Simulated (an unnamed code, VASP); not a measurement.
# Cross-check of TiZnO3 between VASP and the unnamed code, part 2 of 2

Wanted: the spread between two codes on one cell, functional and k mesh. The two relaxations start from unlike cells of this crystal (the structure described is the unnamed code's start), so only their ends are compared.

VASP 6.6.1 and the unnamed code.

So far: Set-up; the unnamed code: relaxation of cell and atoms, PBE with D3(BJ).

**3. VASP: relaxation of cell and atoms, PBE with D3(BJ)**

Level of this step: PBE with D3(BJ), no spin polarisation; plane waves and PAW (Ti_sv, Zn, O) (VASP).

Its own start cell and the same functional, mesh and smearing now go to VASP, with its own data sets.

Lines of VASP's logs that name or quote its potential files are left out.

The input, INCAR:

```
SYSTEM = TiZnO3
PREC = Accurate
ENCUT = 600
EDIFF = 1E-07
NELM = 120
ISMEAR = 0
SIGMA = 0.02
LREAL = .FALSE.
ALGO = Normal
GGA = PE
IVDW = 12
NBANDS = 52
LASPH = .TRUE.
LORBIT = 11
LWAVE = .FALSE.
LCHARG = .FALSE.
ISIF = 3
IBRION = 2
NSW = 80
EDIFFG = -0.005
GGA_COMPAT = .FALSE.
NELMIN = 4
EFERMI = MIDGAP
KPAR = 2
```

The input, POSCAR:

```
TiZnO3
1.0
    2.5474190451      1.4707536106      4.6386224671
   -2.5474190876      1.4707535370      4.6386224671
    0.0000000425     -2.9415061662      4.6386224709
Ti Zn O
2 2 6
Direct
    0.1456705537      0.1456705537      0.1456706029
    0.8543293479      0.8543293479      0.8543293971
    0.3608474634      0.3608474634      0.3608475126
    0.6391524382      0.6391524382      0.6391524874
    0.4369610033      0.7754320950      0.0503152843
    0.0503152351      0.4369610033      0.7754321442
    0.7754320950      0.0503152351      0.4369610525
    0.5630388983      0.2245678066      0.9496847157
    0.2245678066      0.9496846665      0.5630389475
    0.9496846665      0.5630388983      0.2245678558
```

The input, KPOINTS:

```
Automatic mesh
0
Gamma
6 6 6
0 0 0
```

PAW data sets: Ti_sv, Zn and O (PBE family, release 64).

Started as:

```bash
> mpirun -np 2 vasp_std
```

Numbers of over 12 decimals in the logs are rounded to 6 here.

Log:

```text
[banner, memory and clock lines left out]
running    2 mpi-ranks, on    1 nodes
 distrk:  each k-point on    1 cores,    2 groups
 distr:  one band on    1 cores,    1 groups

 POSCAR found type information on POSCAR TiZnO
 POSCAR found :  3 types and      10 ions
 LDA part: xc-table for (Slater+PW92), standard interpolation
 POSCAR, INCAR and KPOINTS ok, starting setup
 FFT: planning ... GRIDC
 FFT: planning ... GRID_SOFT
 FFT: planning ... GRID
 WAVECAR not read
 entering main loop
       N       E                     dE             d eps       ncg     rms          rms(c)
DAV:   1     0.122262584013E+04    0.12226E+04   -0.44909E+04  4224   0.237E+03
DAV:   2     0.152881884439E+03   -0.10697E+04   -0.10204E+04  4180   0.636E+02
DAV:   3    -0.705882274782E+02   -0.22347E+03   -0.21571E+03  5324   0.250E+02
DAV:   4    -0.895074481351E+02   -0.18919E+02   -0.18828E+02  5668   0.757E+01
DAV:   5    -0.904987122315E+02   -0.99126E+00   -0.99052E+00  6456   0.132E+01    0.342E+01
DAV:   6    -0.715067281439E+02    0.18992E+02   -0.94156E+01  6596   0.989E+01    0.143E+01
DAV:   7    -0.719296553694E+02   -0.42293E+00   -0.28260E+01  5564   0.390E+01    0.131E+01
DAV:   8    -0.715420204247E+02    0.38763E+00   -0.21935E+00  5376   0.183E+01    0.670E+00
DAV:   9    -0.714749461085E+02    0.67074E-01   -0.78451E-01  6264   0.106E+01    0.221E+00
DAV:  10    -0.714798296849E+02   -0.48836E-02   -0.15960E-01  6028   0.420E+00    0.113E+00
DAV:  11    -0.714723786740E+02    0.74510E-02   -0.39336E-02  5180   0.200E+00    0.296E-01
DAV:  12    -0.714719363434E+02    0.44233E-03   -0.70582E-03  6476   0.667E-01    0.881E-02
DAV:  13    -0.714720607559E+02   -0.12441E-03   -0.12858E-03  5196   0.222E-01    0.102E-01
DAV:  14    -0.714719387073E+02    0.12205E-03   -0.46935E-04  5588   0.266E-01    0.205E-02
DAV:  15    -0.714719420052E+02   -0.32979E-05   -0.84131E-05  5404   0.779E-02    0.974E-03
DAV:  16    -0.714719421922E+02   -0.18703E-06   -0.12406E-05  5880   0.256E-02    0.524E-03
DAV:  17    -0.714719418115E+02    0.38079E-06   -0.13077E-06  5200   0.984E-03    0.195E-03
DAV:  18    -0.714719418076E+02    0.38890E-08   -0.68551E-08  3112   0.561E-03
   1 F= -.73983244E+02 E0= -.73983244E+02  d E =-.739832E+02
 curvature:   0.00 expect dE= 0.000E+00 dE for cont linesearch  0.000E+00
 trial: gam= 0.00000 g(F)=  0.865E-05 g(S)=  0.639E-05 ort = 0.000E+00 (trialstep = 0.100E+01)
 search vector abs. value=  0.150E-04
 bond charge predicted
       N       E                     dE             d eps       ncg     rms          rms(c)
DAV:   1    -0.714727538871E+02   -0.81208E-03   -0.33651E-03  5364   0.612E-01    0.658E-02
DAV:   2    -0.714727248282E+02    0.29059E-04   -0.42092E-04  5024   0.250E-01    0.318E-02
DAV:   3    -0.714727180382E+02    0.67900E-05   -0.48370E-05  5436   0.548E-02    0.834E-03
DAV:   4    -0.714727170933E+02    0.94488E-06   -0.93679E-06  6472   0.354E-02    0.524E-03
DAV:   5    -0.714727168839E+02    0.20935E-06   -0.17310E-06  6384   0.882E-03    0.374E-03
DAV:   6    -0.714727167748E+02    0.10915E-06   -0.57954E-07  4636   0.566E-03    0.206E-03
DAV:   7    -0.714727166245E+02    0.15026E-06   -0.21797E-07  3128   0.812E-03    0.543E-04
DAV:   8    -0.714727166048E+02    0.19763E-07   -0.16375E-07  2936   0.217E-03
   2 F= -.73983249E+02 E0= -.73983249E+02  d E =-.541740E-05
 trial-energy change:   -0.000005  1 .order   -0.000004   -0.000015    0.000006
 step:   0.7571(harm=  0.6985)  dis= 0.00019  next Energy=   -73.983250 (dE=-0.619E-05)
 reached required accuracy - stopping structural energy minimisation
```

OUTCAR, selected parts (step 3):

```text
ion  position               nearest neighbor table
   1  0.146  0.146  0.146-   5 1.88   6 1.88   7 1.88  10 2.10   9 2.10   8 2.10
   2  0.854  0.854  0.854-   8 1.88  10 1.88   9 1.88   6 2.10   7 2.10   5 2.10
   3  0.361  0.361  0.361-   7 2.03   6 2.03   5 2.03  10 2.24   8 2.24   9 2.24   4 3.04   4 3.04
                             4 3.04
   4  0.639  0.639  0.639-   9 2.03  10 2.03   8 2.03   6 2.24   5 2.24   7 2.24   3 3.04   3 3.04
                             3 3.04
   5  0.437  0.775  0.050-   1 1.88   3 2.03   2 2.10   4 2.24
   6  0.050  0.437  0.775-   1 1.88   3 2.03   2 2.10   4 2.24
   7  0.775  0.050  0.437-   1 1.88   3 2.03   2 2.10   4 2.24
   8  0.563  0.225  0.950-   2 1.88   4 2.03   1 2.10   3 2.24
   9  0.225  0.950  0.563-   2 1.88   4 2.03   1 2.10   3 2.24
  10  0.950  0.563  0.225-   2 1.88   4 2.03   1 2.10   3 2.24

  LATTYP: Found a trigonal (rhomboedric) cell.
 ALAT       =     5.4926567676
 COS(alpha) =     0.5698044182

 Subroutine GETGRP returns: Found  6 space group operations
 (whereof  6 operations were pure point group operations)

The static configuration has the point symmetry S_6 .

 Found     40 irreducible k-points:

   k-points           NKPTS =     40   k-points in BZ     NKDIM =     40   number of bands    NBANDS=     52

   dimension x,y,z NGX =    48 NGY =   48 NGZ =   48
   dimension x,y,z NGXF=    96 NGYF=   96 NGZF=   96

   ENCUT  =  600.0 eV  44.10 Ry    6.64 a.u.  10.97 10.97 10.97*2*pi/ulx,y,z

   NELECT =      84.0000    total number of electrons

 k-points in reciprocal lattice and weights: Automatic mesh
   0.00000000  0.00000000  0.00000000       0.005
   0.16666667 -0.00000000  0.00000000       0.028
   0.33333333  0.00000000  0.00000000       0.028
   0.50000000 -0.00000000  0.00000000       0.014
   0.16666667  0.16666667  0.00000000       0.028
   0.33333333  0.16666667  0.00000000       0.028
  -0.33333333  0.00000000 -0.16666667       0.028
   0.50000000  0.16666667  0.00000000       0.028
   0.50000000 -0.00000000 -0.16666667       0.028
[...]
-0.33333333  0.50000000  0.33333333       0.028
   0.50000000  0.50000000  0.50000000       0.005

 Edisp (eV)   -2.51130

 average (electrostatic) potential at core
       1 -76.9779       2 -76.9779       3 -33.3263       4 -33.3263       5 -70.4197
       6 -70.4197       7 -70.4197       8 -70.4197       9 -70.4197      10 -70.4197

 E-fermi :   4.8028

 k-point     1 :       0.0000    0.0000    0.0000
  band No.  band energies     occupation
    ...
     38       2.8022      2.00000
     39       2.8022      2.00000
     40       2.8044      2.00000
     41       3.1034      2.00000
     42       3.1034      2.00000
     43       6.6688      0.00000
     44       7.0862      0.00000
     45       7.0862      0.00000
     46       7.1146      0.00000
     47       7.2974      0.00000
    ...

 k-point     2 :       0.1667   -0.0000    0.0000
  band No.  band energies     occupation
    ...
     38       2.3340      2.00000
     39       2.6761      2.00000
     40       2.8918      2.00000
     41       2.9604      2.00000
     42       3.2010      2.00000
     43       6.5898      0.00000
     44       6.8784      0.00000
     45       7.0863      0.00000
     46       7.2254      0.00000
     47       7.2968      0.00000
    ...

 k-point     3 :       0.3333    0.0000    0.0000
  band No.  band energies     occupation
    ...
     38       2.3492      2.00000
     39       2.5898      2.00000
     40       2.8473      2.00000
     41       2.9469      2.00000
     42       3.1400      2.00000
     43       6.4854      0.00000
     44       6.6349      0.00000
     45       6.9758      0.00000
     46       7.1536      0.00000
     47       7.3773      0.00000
    ...

 Edisp (eV)   -2.51053

  Total      -0.01983    -0.01983    -0.01412    -0.00000    -0.00000    -0.00000
  in kB      -0.30456    -0.30456    -0.21684    -0.00001    -0.00000    -0.00000
  external pressure =       -0.28 kB  Pullay stress =        0.00 kB

  energy-cutoff  :      600.00
  volume of cell :      104.31
      direct lattice vectors                 reciprocal lattice vectors
     2.547705395  1.470918943  4.638967725     0.196255027  0.113307884  0.071855058
    -2.547705444  1.470918858  4.638967725    -0.196255030  0.113307878  0.071855058
     0.000000049 -2.941836819  4.638967729     0.000000004 -0.226615762  0.071855082

 POSITION                                       TOTAL-FORCE (eV/Angst)
 -----------------------------------------------------------------------------------
      0.00000     -0.00000      2.02754        -0.000000      0.000000      0.000296
      0.00000      0.00000     11.88936         0.000000     -0.000000     -0.000296
      0.00000      0.00000      5.02204        -0.000000      0.000000      0.003242
      0.00000      0.00000      8.89486         0.000000     -0.000000     -0.003242
     -0.86216      1.63542      5.85762        -0.002366      0.001678      0.003325
     -0.98523     -1.56436      5.85762        -0.000270     -0.002888      0.003325
      1.84739     -0.07105      5.85762         0.002636      0.001210      0.003325
      0.86216     -1.63542      8.05928         0.002366     -0.001678     -0.003325
     -1.84739      0.07106      8.05928        -0.002636     -0.001210     -0.003325
      0.98523      1.56436      8.05928         0.000270      0.002888     -0.003325
 -----------------------------------------------------------------------------------
    total drift:                               -0.000000      0.001494      0.005001

  FREE ENERGIE OF THE ION-ELECTRON SYSTEM (eV)
  ---------------------------------------------------
  free  energy   TOTEN  =       -73.9832492578 eV

  energy  without entropy=      -73.9832492578  energy(sigma->0) =      -73.98324926

 reached required accuracy - stopping structural energy minimisation

 total charge
# of ion       s       p       d       tot
------------------------------------------
    1        2.228   6.292   1.799  10.318
    2        2.228   6.292   1.799  10.318
    3        0.391   0.396   9.898  10.685
    4        0.391   0.396   9.898  10.685
    5        1.563   3.483   0.000   5.047
    6        1.563   3.483   0.000   5.047
    7        1.563   3.483   0.000   5.047
    8        1.563   3.483   0.000   5.047
    9        1.563   3.483   0.000   5.047
   10        1.563   3.483   0.000   5.047
--------------------------------------------------
tot         14.618  34.274  23.393  72.285

[... 3 further parts left out ...]
```

The run keeps the 6 symmetry operations of its start, so it cannot find a distortion of lower symmetry.

**4. Comparison**

Known differences besides the potentials themselves: the cutoff is 420 eV in the unnamed code and 600 eV in VASP; the unnamed code adds a Pulay correction to the stress that steers its cell, VASP none. Total energies have different zeros and are not compared.

Compared:

```tsv
quantity	unnamed code	VASP	difference
volume (Å³)	104.02	104.31	-0.28 %
edge a after relaxation, in the typed setting (Å)	5.489	5.493	-0.08 %
```

**5. Results**

```
difference in volume (relaxation of cell and atoms, PBE with D3(BJ)) : -0.28 %
```

What this shows: The difference in volume is -0.28 % (relaxation of cell and atoms, PBE with D3(BJ)), within the 1.2 % picked in this series as the mark of a large difference, as far as the stopping tolerances let one tell. 2 further pairs of this series are not shown here. Such differences can come from data sets, numerical settings and the points named under the comparisons, not from the functional's error against experiment.

[Lines on the potential files, build, host, timing and source positions are cut from VASP's logs without a mark.]

[Logs are printed without paths, hosts, clocks, repeated set-up lines and the standing remarks that a program may print on its own settings, such as how far it seeks lower states.]

[Hosts, paths, dates, database ids (printed as entryN), source tags and the programs' standing remarks are cut or masked in the printed files.]

[VASP runs that did not converge can be left out without a line of their own.]
